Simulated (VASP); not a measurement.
# V, self-consistent run: which settings are enough?

V, P-3m1 (no. 164), 2 atoms in the cell. LDA, DFT+U; PAW potentials V_sv (LDA set). VASP 6.6.1. The cell is changed on purpose: last atom moved by 0.08 Å along z, cell strained by -1.0% along z.

Wanted: stress within 0.05 GPa; site moments within 0.01 μB.

What the run is for: stress; Accuracy asked: tight.

POSCAR:
```
V
1.0
    2.6042941027      0.0000000000      0.0000000000
   -1.3021470513      2.2553848518      0.0000000000
    0.0000000000      0.0000000000      4.6761026400
V
2
Direct
    0.3333333300      0.6666666700      0.2500000000
    0.6666666700      0.3333333300      0.7669371800
```

The series start from Plane-wave cutoff (eV): 340; Smearing width (eV): 0.1; k-point mesh: 16 × 16 × 8; Precision mode (PREC): Accurate; Highest l that the mixer handles (LMAXMIX): 4; Use of symmetry (ISYM): defaults. Each series keeps the choices made before it, and each single choice may use up half of a tolerance.

## Plane-wave cutoff (eV)

| Plane-wave cutoff (eV) | Stress, largest deviation (GPa) | Site moments, largest deviation (μB) | SCF iterations | Time (s) |
|---|---|---|---|---|
| 210 | 129.194 | 0.030 | 16 | 7.3 |
| 260 | 13.481 | 0.000 | 17 | 13 |
| 300 | 0.605 | 0.005 | 16 | 13 |
| 340 | 0.441 | 0.004 | 16 | 14 |
| 400 | 1.292 | 0.001 | 16 | 20 |
| 460 | 0.507 | 0.001 | 16 | 22 |
| 560 | 0.112 | 0.001 | 16 | 26 |
| 700 (reference) | 0.000 | 0.000 | 16 | 31 |

Chosen: 700; the next looser run is off by more than half of the tolerance, so convergence isn't shown beyond this value.

## Smearing width (eV)

| Smearing width (eV) | Stress, largest deviation (GPa) | Site moments, largest deviation (μB) | SCF iterations | Time (s) |
|---|---|---|---|---|
| 0.4 | 0.887 | 0.129 | 19 | 35 |
| 0.3 | 0.604 | 0.072 | 18 | 33 |
| 0.2 | 0.496 | 0.054 | 18 | 32 |
| 0.15 | 0.372 | 0.041 | 17 | 36 |
| 0.1 | 0.169 | 0.020 | 16 | 31 |
| 0.05 (reference) | 0.000 | 0.000 | 17 | 34 |

Chosen: 0.05; the next looser run is off by more than half of the tolerance, so convergence isn't shown beyond this value.

These runs use the 16 × 16 × 8 mesh.

## k-point mesh

| k-point mesh | Stress, largest deviation (GPa) | Site moments, largest deviation (μB) | SCF iterations | Time (s) |
|---|---|---|---|---|
| 5 × 5 × 3 | 1.850 | 0.173 | 17 | 4.4 |
| 7 × 7 × 3 | 2.431 | 0.156 | 17 | 6.1 |
| 8 × 8 × 4 | 1.432 | 0.038 | 18 | 7.0 |
| 10 × 10 × 5 | 0.711 | 0.031 | 16 | 9.1 |
| 13 × 13 × 7 | 0.534 | 0.028 | 17 | 19 |
| 16 × 16 × 8 | 0.115 | 0.001 | 17 | 34 |
| 19 × 19 × 9 | 0.414 | 0.049 | 17 | 41 |
| 23 × 23 × 11 | 0.065 | 0.007 | 17 | 71 |
| 27 × 27 × 13 (reference) | 0.000 | 0.000 | 17 | 117 |

Chosen: 27 × 27 × 13; the next looser run is off by more than half of the tolerance, so convergence isn't shown beyond this value.

## Precision mode (PREC)

| Precision mode (PREC) | Stress, largest deviation (GPa) | Site moments, largest deviation (μB) | SCF iterations | Time (s) |
|---|---|---|---|---|
| SingleN | 0.108 | 0.000 | 17 | 86 |
| Normal | 0.005 | 0.000 | 17 | 87 |
| Accurate (reference) | 0.000 | 0.000 | 17 | 117 |

Chosen: Normal, the loosest value from which every tighter one stays within half of the tolerance.

## Highest l that the mixer handles (LMAXMIX)

| Highest l that the mixer handles (LMAXMIX) | Stress, largest deviation (GPa) | Site moments, largest deviation (μB) | SCF iterations | Time (s) |
|---|---|---|---|---|
| 4 | 0.000 | 0.000 | 17 | 87 |
| 2 | 0.009 | 0.002 | 17 | 85 |
| 6 | 0.000 | 0.000 | 17 | 95 |

Chosen: 4; no other choice that stays within half of the tolerance saves 30 % of the time.

## Use of symmetry (ISYM)

| Use of symmetry (ISYM) | Stress, largest deviation (GPa) | Site moments, largest deviation (μB) | SCF iterations | Time (s) |
|---|---|---|---|---|
| defaults | 0.000 | 0.000 | 17 | 87 |
| ISYM=1 | 0.000 | 0.000 | 17 | 87 |
| ISYM=0 | 0.002 | 0.000 | 18 | 480 |
| ISYM=-1 | 0.002 | 0.000 | 18 | 1032 |

Chosen: defaults.

## All choices together

| Input | Stress, largest deviation (GPa) | Site moments, largest deviation (μB) | Time (s) |
|---|---|---|---|
| the program's defaults (naive) | 12.375 | 0.027 | 1.7 |
| chosen settings | 0.005 | 0.000 | 87 |
| reference settings throughout | 0.000 | 0.000 | 117 |

The chosen settings stay within the tolerance of the reference run, but the reference itself isn't shown to be converged in: Plane-wave cutoff (eV), Smearing width (eV), k-point mesh.

Values of the reference run: Stress: -0.9163, 0, 0, 0, -0.9163, 0, 0, 0, 0.4643 GPa; Site moments: 0.583, 0.583 μB.

## The input

INCAR:
```
SYSTEM = V
GGA = CA
ISPIN = 2
MAGMOM = 2 2
LORBIT = 11
LDAU = .TRUE.
LDAUTYPE = 2
LDAUL = 2
LDAUU = 3
LDAUJ = 0
ISMEAR = 1
SIGMA = 0.05
LWAVE = .FALSE.
LCHARG = .FALSE.
ISIF = 2
PREC = Normal
LASPH = .TRUE.
LREAL = .FALSE.
ALGO = Normal
EDIFF = 1E-6
NELM = 200
GGA_COMPAT = .FALSE.
ENCUT = 700
LMAXMIX = 4
KPAR = 4
```

KPOINTS:
```
Automatic mesh
0
Gamma
  27 27 13
  0 0 0
```

Commands:
```
cat potpaw_LDA.64/V_sv/POTCAR > POTCAR
mpirun -np 4 vasp_std > vasp.out
```

Limits: The moments start parallel; another order may lie lower; U on an itinerant metal swells the cell and the moments, so these show the settings, not the material.

The chosen input took VASP 6.6.1 87 s on 4 cores (Intel Xeon 6975P-C (Granite Rapids)), a shared host.

## An input that fails: smearing far too wide

It runs to its end, but against the unchanged starting input it is off by 5.898 GPa in the stress, 0.558 μB in the site moments.

Changes against the starting input:
```
- SIGMA = 0.1
- NELM = 200
+ SIGMA = 2.0
+ NELM = 82
```
